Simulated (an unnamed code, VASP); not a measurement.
**MgB2 in two plane-wave programs**

Wanted: the spread between two codes on one cell, functional and k mesh. The cell is taken from a series of runs on this material, whose earlier steps may have relaxed, scaled, displaced or heated it; both programs get it as it stands.

Calculated with the unnamed code; plane waves, with VASP 6.6.1 beside it; LDA.

### 1. The starting structure

Symmetry: P6/mmm, No. 191, hexagonal system. Conventional cell: a = 3.062 Å, b = 3.062 Å, c = 3.503 Å, α = 90.00°, β = 90.00°, γ = 120.00°. Nearest to Mg lie 12 B at 2.49 Å. B has 3 B at 1.77 Å and 6 Mg at 2.49 Å nearest. Farther neighbours are not listed.

### 2. The unnamed code: relaxation of cell and atoms, LDA

The unnamed code runs on its default PAW (the set named soft_2) files.

The relaxed volume is the usual yardstick between codes: in a stiff, nearly cubic crystal its relative difference is about their pressure difference at one cell divided by the bulk modulus.

The input, input.yaml:

```yaml
crystal:
  lattice:
    - [3.0621348702, 0.0, 0.0]
    - [-1.5310674351, 2.6518865874, 0.0]
    - [0.0, 0.0, 3.5030699025]
  atoms:
    - { symbol: Mg, position: [0.0, 0.0, 0.0] }
    - { symbol: B, position: [0.3333333333, 0.6666666667, 0.5] }
    - { symbol: B, position: [0.6666666667, 0.3333333333, 0.5] }
kpoints:
  mp_grid: { grid: [15, 15, 12] }
hamiltonian:
  xc: lda
scf:
  occupations: { method: methfessel_paxton, width: 0.2 }
output:
  forces: true
  stress: true
  eigenvalues: true
relax:
  adjacent_minimum: "off"
  f_tol: 0.001
  max_steps: 60
  cell: { stress_tol: 0.01 }
```

Run with:

```bash
$ dft run input.yaml --threads 4 --pin off --max-ram 16384MiB --backend cpu --events-out ev --progress --plain --runs-dir out
```

Numbers of over 12 decimals in the logs are rounded to 6 here.

The program printed:

```text
Engine: dft, aarch64-unknown-linux-gnu
Pseudopotentials: kind: paw
Pseudopotential: Mg, paw, valence charge 10, recommended cutoff 420 eV (normal), Mg.paw
Pseudopotential: B, paw, valence charge 3, recommended cutoff 420 eV (normal), B.paw
Functional definition: SPW92
  exchange = slater_x
  correlation = pw_c
Crystal: 3 atoms, lattice volume = 28.446 Å³
Basis set: ecut = 420 eV, 563 PW (Γ)
Bands: 12, of which v1, the nominal top of the filled ones, is band 8 counted from 1 (7 counted from 0)
Symmetry: 24 space group operations
Space group: P6/mmm (ITA 191), of the structure as read, at distance tolerance 3.1e-5 Å
k-points: 189 of 2700
Non-local potential: Mg, projectors of the file, l = 0: 3, l = 1: 2, l = 2: 1
Non-local potential: B, projectors of the file, l = 0: 2, l = 1: 2, l = 2: 1
PAW form: soft (Blöchl's): semilocal exchange-correlation on the pseudo side does not see the compensation charge
PAW frozen core: Mg, regenerated for the run's functional, and the local potential with it (the file was generated under x = pbe(κ = 0.804, μ = 0.219515), c = pbe(β = 0.066725))
PAW frozen core: B, regenerated for the run's functional, and the local potential with it (the file was generated under x = pbe(κ = 0.804, μ = 0.219515), c = pbe(β = 0.066725))
PAW one-centre angular grid: Mg, 110 points (default); XC on 64 Gauss nodes
PAW one-centre angular grid: B, 110 points (default); XC on 64 Gauss nodes
Initial density: superposition of atomic densities (neutral atoms: chi_scale 0, normalization atom), corrected by the library's trained network
Initial wavefunctions: pseudopotential atomic-orbital guess
Functional: x = slater, c = lda
SCF iter   1: F=—  HF=-2201.592344 eV  |F-HF|=—  |Δ(HF+E_count)|=         —  Δρ=6.54e-3  dr2=4.69e-3  ethr=1.77e-3  ⟨swp⟩=5.0  Hψ=11919  notcnv=0
preconditioner: auto → none  [metal: Δε(μ)=0.004 eV  Ē_g=11.201 eV  σ=0.200 eV  W_gap=0.02  n_scr=8 (ndim 8)  ℏωp=19.7 eV  f_vac=0.000  D(μ)=0.79/eV (n_scr^D=2)  sad-step TF]
SCF iter   2: F=—  HF=-2201.588661 eV  |F-HF|=—  |Δ(HF+E_count)|=   3.68e-3  S|Δr|=    0.00e0  Δρ=3.07e-3  dr2=1.44e-3  ethr=2.93e-5  ⟨swp⟩=2.1  Hψ=4966  notcnv=0
SCF iter   3: F=—  HF=-2201.588058 eV  |F-HF|=—  |Δ(HF+E_count)|=   6.02e-4  S|Δr|=    0.00e0  Δρ=6.47e-4  dr2=1.19e-4  ethr=9.01e-6  ⟨swp⟩=2.2  Hψ=3618  notcnv=0
SCF iter   4: F=—  HF=-2201.588027 eV  |F-HF|=—  |Δ(HF+E_count)|=   3.15e-5  S|Δr|=    0.00e0  Δρ=2.10e-4  dr2=1.07e-5  ethr=7.43e-7  ⟨swp⟩=2.0  Hψ=2819  notcnv=0
SCF iter   5: F=—  HF=-2201.588024 eV  |F-HF|=—  |Δ(HF+E_count)|=   2.81e-6  S|Δr|=    0.00e0  Δρ=7.42e-5  dr2=1.41e-6  ethr=6.70e-8  ⟨swp⟩=1.0  Hψ=2293  notcnv=0
SCF iter   6: F=-2201.588024 eV  HF=-2201.588024 eV  |F-HF|=1.20e-8  |Δ(HF+E_count)|=   1.63e-7  S|Δr|=    0.00e0  Δρ=1.36e-5  dr2=4.26e-8  ethr=6.25e-10  ⟨swp⟩=3.6  Hψ=8511  notcnv=0
SCF 1 converged in 6 iterations: F = -2201.588024 eV  dr2 = 4.26e-8
  greatest PAW one-centre occupation: 1.000 electrons in one spin orbital (limit 2), on the Mg atom at site 0 (counted from 0), in its partial waves of l = 1
relax step   1: F+E_penalty+E_count = -2201.58802390 eV  Δ(F+E_penalty+E_count) = +0.000e0 eV  max|allowed force component| = 2.714e-16 eV/Å  Δτ_max = 0.0000 Å  P = -4.630 GPa  Ω = 28.446 Å³  (6 SCF iters, dr2 threshold 1.00e-7 eV, accepted)
[...]
relax step   2: F+E_penalty+E_count = -2201.59965987 eV  Δ(F+E_penalty+E_count) = -1.164e-2 eV  max|allowed force component| = 6.168e-17 eV/Å  Δτ_max = 0.0000 Å  P = -1.662 GPa  Ω = 27.875 Å³  energy of the carried Pulay correction = +6.762e-4 eV  (4 SCF iters, dr2 threshold 3.00e-7 eV, accepted)
[...]
relax step   4: F+E_penalty+E_count = -2201.60148975 eV  Δ(F+E_penalty+E_count) = +9.370e-6 eV  max|allowed force component| = 3.701e-16 eV/Å  Δτ_max = 0.0000 Å  P = +0.000 GPa  Ω = 27.592 Å³  energy of the carried Pulay correction = +1.025e-3 eV  (3 SCF iters, dr2 threshold 4.11e-8 eV, accepted)
[...]
relax step   5: F+E_penalty+E_count = -2201.60148954 eV  Δ(F+E_penalty+E_count) = +2.092e-7 eV  max|allowed force component| = 8.943e-17 eV/Å  Δτ_max = 0.0000 Å  P = +0.000 GPa  Ω = 27.592 Å³  energy of the carried Pulay correction = +1.025e-3 eV  (2 SCF iters, dr2 threshold 4.48e-10 eV, accepted)
[...]
relax step   6: F+E_penalty+E_count = -2201.60056447 eV  Δ(F+E_penalty+E_count) = +9.251e-4 eV  max|allowed force component| = 9.252e-17 eV/Å  Δτ_max = 0.0000 Å  P = -0.040 GPa  Ω = 27.592 Å³  stress off target by 4.08e-2 GPa  SCF on the basis re-selected at this cell (its energy is not comparable with the rows above)  (5 SCF iters)
[...]
relax step   7: F+E_penalty+E_count = -2201.60057378 eV  Δ(F+E_penalty+E_count) = -9.308e-6 eV  max|allowed force component| = 8.018e-17 eV/Å  Δτ_max = 0.0000 Å  P = -0.001 GPa  Ω = 27.585 Å³  energy of the carried Pulay correction = +8.454e-6 eV  (3 SCF iters, dr2 threshold 4.16e-9 eV, accepted)
[...]
relax step   8: F+E_penalty+E_count = -2201.60056644 eV  Δ(F+E_penalty+E_count) = +7.340e-6 eV  max|allowed force component| = 4.163e-17 eV/Å  Δτ_max = 0.0000 Å  P = -0.001 GPa  Ω = 27.585 Å³  stress off target by 1.15e-3 GPa  SCF on the basis re-selected at this cell (its energy is not comparable with the rows above)  (4 SCF iters)
basis re-selected at this cell: Δ(F+E_penalty+E_count) = +7.340e-6 eV, ΔP = -0.000 GPa vs the last step (what re-selecting the basis moved, of the pressure what is left beyond the Pulay correction that the steps carried, after the strain that the cell walked since its last selection, with what the two solves' SCF thresholds leave and, on support functions, any second-order correction that the steps lacked; it is no m [...]
SCF converged after 4 iterations
Stability not checked: this state was not tested for a lower state beside it, because cold or Methfessel-Paxton smearing, or corrected tetrahedra, fill the levels in a way that the test cannot read (fill_not_monotonic; see scf.lower_state_search)
Free energy (F): -2201.600566 eV
Harris-Foulkes:  -2201.600566 eV  (|F-HF|=4.55e-13)
Internal energy: -2201.599109 eV  (E = F + TS)
E sigma→0 (E₀):  -2201.600202 eV
Entropy (-TS):   -0.001458 eV (-0.486 meV/atom)
Fermi energy:    9.558959 eV
--- Per-component energies (eV) ---
  E_band       = -286.188095
  E_kinetic    = 177.144299
  E_local      = -1499.134876  (includes V_loc(G=0)·N_el)
  E_nonlocal   = 120.160847
  E_hartree    = 532.600042
  E_xc         = -94.659062
  E_vxc        = -116.041237  (∫ρ·V_xc dr)
  E_paw        = -415.754880  (= ΣΔE_a)
  E_vpaw       = -33.517220  (= ΣTr[D̂ρ^β])
  E_aug_tail   = -0.000004  (compensation charges beyond the density's cutoff)
  E_ewald      = -1022.197625
  E_core_change = 0.242148  (= ΣΔE_core)
  E_smearing   = -0.001458  (= −TS)
  E_closure    = -0.000000  (closes the sum)
  Σ components = -2201.600566   (vs F -2201.600566, Δ=0.00e0)
--- Forces (eV/Å), atoms counted from 1 ---
  atom   1  Mg     0.00000000    -0.00000000     0.00000000
  atom   2  B      0.00000000     0.00000000     0.00000000
  atom   3  B     -0.00000000    -0.00000000    -0.00000000
  max |Σ_I F_I| component: 9.25e-18 eV/Å
--- Stress (GPa, compression-positive) ---
       -0.000840       0.000000       0.000000
        0.000000      -0.000840       0.000000
        0.000000       0.000000      -0.001151
  P = ⅓ Tr σ = -0.0009 GPa (-0.009 kbar)
--- Band table (eV; the first three rows and the last of 189) ---
  k-point 0: bands = [... 4 lower, -3.0230, 6.5688, 9.9481, 9.9481, 11.3803, 16.0399, 16.0399, 18.3051]
  k-point 1: bands = [... 4 lower, -2.9590, 6.0751, 9.9729, 9.9729, 12.0165, 16.0595, 16.0595, 18.2557]
  k-point 2: bands = [... 4 lower, -2.7714, 5.0369, 10.0420, 10.0420, 13.4800, 16.1143, 16.1143, 18.1334]
  k-point 188: bands = [... 4 lower, 3.2545, 3.2545, 4.2155, 7.4885, 7.4885, 13.2636, 21.4923, 21.9697]
--- Relaxed structure (6 steps of the walk, 6 accepted, 2 SCFs on fresh bases) ---
  F+E_penalty+E_count = -2201.60056644 eV   max|allowed force component| = 4.163e-17 eV/Å   (the final SCF, on the basis selected at the relaxed cell)
  cell:  # Å, volume = 27.5855 Å³
    - [3.034692, 0, 0]
    - [-1.517346, 2.628121, -1.0604007420421354e-18]
    - [0, -1.4007604780992124e-18, 3.458762]
  atoms:
    - { symbol: Mg, position: [0, 0, 0] }
    - { symbol: B, position: [0.333333, 0.666667, 0.5] }
    - { symbol: B, position: [0.666667, 0.333333, 0.5] }
```

It took 8.7 s on 4 threads of Arm Neoverse V1, shared host; peak memory 0.36 GiB.

The column dr2 measures how far the density is from self-consistency, as an energy; F and HF (Harris–Foulkes) agree once it is small.

### 3. VASP: relaxation of cell and atoms, LDA

The same cell, functional (in two slightly different forms), mesh and smearing now go to VASP, with its own data sets.

Lines of VASP's logs that name or quote its potential files are left out.

The input, INCAR:

```
PREC = Accurate
ENCUT = 600
EDIFF = 1E-6
ISMEAR = 1
SIGMA = 0.2
LREAL = False
LASPH = True
NELM = 80
ALGO = Normal
ISIF = 3
LWAVE = False
LCHARG = False
GGA = CA
IBRION = 2
NSW = 80
EDIFFG = -0.001
```

The input, POSCAR:

```
MgB2
1.0
    3.0621348702      0.0000000000      0.0000000000
   -1.5310674351      2.6518865874      0.0000000000
    0.0000000000      0.0000000000      3.5030699025
Mg B
1 2
Direct
    0.0000000000      0.0000000000      0.0000000000
    0.3333333333      0.6666666667      0.5000000000
    0.6666666667      0.3333333333      0.5000000000
```

The input, KPOINTS:

```
regular mesh
0
Gamma
  15 15 12
```

The projector-augmented-wave data sets are Mg and B (LDA family, release 64).

Run with:

```bash
$ mpirun -np 1 vasp_std > vasp.out
```

The program printed:

```text
[banner, memory and clock lines left out]
POSCAR found type information on POSCAR MgB
 POSCAR found :  2 types and       3 ions
 LDA part: xc-table for (Slater(with rela. corr.)+CA(PZ))
 , standard interpolation
 POSCAR, INCAR and KPOINTS ok, starting setup
 FFT: planning ... GRIDC
 FFT: planning ... GRID_SOFT
 FFT: planning ... GRID
 WAVECAR not read
 entering main loop
N       E                     dE             d eps       ncg     rms          rms(c)
DAV:   1     0.771121150815E+01    0.77112E+01   -0.42724E+03  3160   0.951E+02
DAV:   2    -0.188182243919E+02   -0.26529E+02   -0.25792E+02  4344   0.122E+02
DAV:   3    -0.191705914926E+02   -0.35237E+00   -0.35102E+00  3904   0.172E+01
DAV:   4    -0.191711997081E+02   -0.60822E-03   -0.60768E-03  4784   0.634E-01
DAV:   5    -0.191712001557E+02   -0.44760E-06   -0.44752E-06  3880   0.104E-02    0.527E+00
DAV:   6    -0.175474884279E+02    0.16237E+01   -0.28194E+00  3392   0.918E+00    0.233E+00
DAV:   7    -0.172819786484E+02    0.26551E+00   -0.13022E+00  3792   0.613E+00    0.664E-01
DAV:   8    -0.172805761637E+02    0.14025E-02   -0.97880E-02  3336   0.209E+00    0.349E-01
DAV:   9    -0.172733679517E+02    0.72082E-02   -0.22799E-02  3432   0.816E-01    0.453E-02
DAV:  10    -0.172733406777E+02    0.27274E-04   -0.68949E-04  4472   0.192E-01    0.178E-02
DAV:  11    -0.172733371747E+02    0.35030E-05   -0.31853E-05  3536   0.375E-02    0.417E-03
DAV:  12    -0.172733361300E+02    0.10447E-05   -0.65013E-06  3688   0.141E-02    0.997E-04
DAV:  13    -0.172733360941E+02    0.35872E-07   -0.13285E-07  2088   0.288E-03
   1 F= -.17273336E+02 E0= -.17272895E+02  d E =-.172733E+02
[...]
2 F= -.17286373E+02 E0= -.17286054E+02  d E =-.130370E-01
[...]
3 F= -.17288704E+02 E0= -.17288348E+02  d E =-.153678E-01
[...]
4 F= -.17289304E+02 E0= -.17288835E+02  d E =-.599857E-03
[...]
5 F= -.17289364E+02 E0= -.17288850E+02  d E =-.660449E-03
       N       E                     dE             d eps       ncg     rms          rms(c)
DAV:   1    -0.172893675402E+02   -0.29006E-05   -0.62412E-05  4104   0.606E-02    0.470E-03
DAV:   2    -0.172893662356E+02    0.13046E-05   -0.30973E-06  3856   0.113E-02    0.164E-03
DAV:   3    -0.172893660706E+02    0.16500E-06   -0.65828E-07  1856   0.468E-03
   6 F= -.17289366E+02 E0= -.17288857E+02  d E =-.662138E-03
[... lines that VASP prints between these steps are left out, but for these:]
 ZBRENT: interpolating
 reached required accuracy - stopping structural energy minimisation
```

Parts of OUTCAR (step 3):

```text
 ion  position               nearest neighbor table
   1  0.000  0.000  0.000-   2 2.49   3 2.49   2 2.49   3 2.49   2 2.49   2 2.49   3 2.49   3 2.49
                             3 2.49   3 2.49   2 2.49   2 2.49
   2  0.333  0.667  0.500-   3 1.77   3 1.77   3 1.77   1 2.49   1 2.49   1 2.49   1 2.49   1 2.49
                             1 2.49
   3  0.667  0.333  0.500-   2 1.77   2 1.77   2 1.77   1 2.49   1 2.49   1 2.49   1 2.49   1 2.49
                             1 2.49

----------------------------------------------------------------------------------------

  volume of cell :      28.4464

  direct lattice vectors                    reciprocal lattice vectors
     3.062134870  0.000000000  0.000000000     0.326569548  0.188545016  0.000000000
    -1.531067435  2.651886587  0.000000000     0.000000000  0.377090033  0.000000000
     0.000000000  0.000000000  3.503069903     0.000000000  0.000000000  0.285463901

 Following reciprocal coordinates:
            Coordinates               Weight
  0.000000  0.000000  0.000000      1.000000
  0.066667  0.000000  0.000000      6.000000
  0.133333  0.000000  0.000000      6.000000
  0.200000  0.000000  0.000000      6.000000
  0.266667  0.000000  0.000000      6.000000
  0.333333  0.000000  0.000000      6.000000
  0.400000  0.000000  0.000000      6.000000
  0.466667  0.000000  0.000000      6.000000
  0.066667  0.066667  0.000000      6.000000
  0.133333  0.066667  0.000000     12.000000
  0.200000  0.066667  0.000000     12.000000
  0.266667  0.066667  0.000000     12.000000
  0.333333  0.066667  0.000000     12.000000
  0.400000  0.066667  0.000000     12.000000
  0.466667  0.066667  0.000000      6.000000
  0.133333  0.133333  0.000000      6.000000
  0.200000  0.133333  0.000000     12.000000
  0.266667  0.133333  0.000000     12.000000
  0.333333  0.133333  0.000000     12.000000
  0.400000  0.133333  0.000000     12.000000
[...]
5       7.7278     -0.00000
      6      11.8903      0.00000
      7      13.3982      0.00000
      8      14.8191      0.00000

 k-point     4 :       0.2000    0.0000    0.0000
  band No.  band energies     occupation
      1      -6.2922      2.00000
      2       3.2630      2.00000
      3       3.2993      2.00000
      4       4.7681      2.00000
      5       8.0708     -0.00000
      6      11.5611      0.00000
      7      13.6671      0.00000
      8      14.7368      0.00000

 k-point     5 :       0.2667    0.0000    0.0000
  band No.  band energies     occupation
      1      -5.7458      2.00000
      2       1.8588      2.00000
      3       3.8203      2.00000
      4       4.2488      2.00000
      5       8.5204     -0.00000
      6      11.2238      0.00000
      7      12.3388      0.00000
      8      15.1429      0.00000

 k-point     6 :       0.3333    0.0000    0.0000
  band No.  band energies     occupation
      1      -5.0512      2.00000
      2       0.4690      2.00000
      3       3.8281      2.00000
      4       4.4614      2.00000
      5       9.0146     -0.00000
      6      10.9952      0.00000
      7      10.9958      0.00000
      8      14.5955      0.00000

 [... further k-points ...]

------------------------ aborting loop because EDIFF is reached ----------------------------------------

  FORCE on cell =-STRESS in cart. coord.  units (eV):
  Direction    XX          YY          ZZ          XY          YZ          ZX
  --------------------------------------------------------------------------------------
  augment     0.17886     0.17886     0.17928    -0.00000     0.00000    -0.00000
  -------------------------------------------------------------------------------------
  Total        0.0015304      0.0015304      0.0029899     -0.0000000     -0.0000000     -0.0000000
  in kB        0.0892472      0.0892472      0.1743577     -0.0000000     -0.0000000     -0.0000000
  external PRESSURE =       0.1176173 kB  Pullay stress =       0.0000000 kB

 VOLUME and BASIS-vectors are now :
 -----------------------------------------------------------------------------
  energy-cutoff  :      600.00
  volume of cell :       27.47
      direct lattice vectors                 reciprocal lattice vectors
     3.031905288 -0.000000000  0.000000000     0.329825606  0.190424903  0.000000000
    -1.515952644  2.625707001 -0.000000000     0.000000000  0.380849805  0.000000000
    -0.000000000 -0.000000000  3.451197173    -0.000000000  0.000000000  0.289754526

 POSITION                                       TOTAL-FORCE (eV/Angst)
 -----------------------------------------------------------------------------------
      0.00000      0.00000      0.00000        -0.000000     -0.000000      0.000000
     -0.00000      1.75047      1.72560        -0.000000     -0.000000      0.000000
      1.51595      0.87524      1.72560         0.000000      0.000000      0.000000
 -----------------------------------------------------------------------------------
    total drift:                                0.000000     -0.000000      0.000000

  FREE ENERGIE OF THE ION-ELECTRON SYSTEM (eV)
  ---------------------------------------------------
  free  energy   TOTEN  =       -17.2893660706 eV

  energy  without entropy=      -17.2878382799  energy(sigma->0) =      -17.28885681

 reached required accuracy - stopping structural energy minimisation

[... 18 further parts left out ...]
```

### 4. Side by side

Known differences besides the potentials themselves: the two LDA forms differ slightly; the data sets hold 16 valence electrons in the unnamed code (on its default PAW (the set named soft_2) files) and 8 in VASP; the cutoff is 420 eV in the unnamed code and 600 eV in VASP; VASP's log shows a relativistic correction to its local exchange, the unnamed code's none; the unnamed code adds a Pulay correction to the stress that steers its cell, VASP none. Total energies have different zeros and are not compared.

The two programs side by side:

```tsv
quantity	unnamed code	VASP	difference
volume (Å³)	27.59	27.47	+0.40 %
edge a after relaxation, in the typed setting (Å)	3.035	3.032	+0.09 %
edge c after relaxation, in the typed setting (Å)	3.459	3.451	+0.22 %
```

### 5. What came out

```json
{
 "difference in volume (relaxation of cell and atoms, LDA)": "0.40 %"
}
```

In words: The difference in volume is 0.40 % (relaxation of cell and atoms, LDA), within the 1.2 % picked in this series as the mark of a large difference, as far as the stopping tolerances let one tell. The data sets hold unlike numbers of valence electrons (16 in the unnamed code and 8 in VASP), so part of the differences may come from the potentials. Such differences can come from data sets, numerical settings and the points named under the comparisons, not from the functional's error against experiment.

[Lines on the potential files, build, host, timing and source positions are cut from VASP's logs without a mark.]

[Logs are printed without paths, hosts, clocks, repeated set-up lines and the standing remarks that a program may print on its own settings, such as how far it seeks lower states.]

[Hosts, paths, dates, database ids (printed as entryN), source tags and the programs' standing remarks are cut or masked in the printed files.]

[VASP runs that did not converge can be left out without a line of their own.]
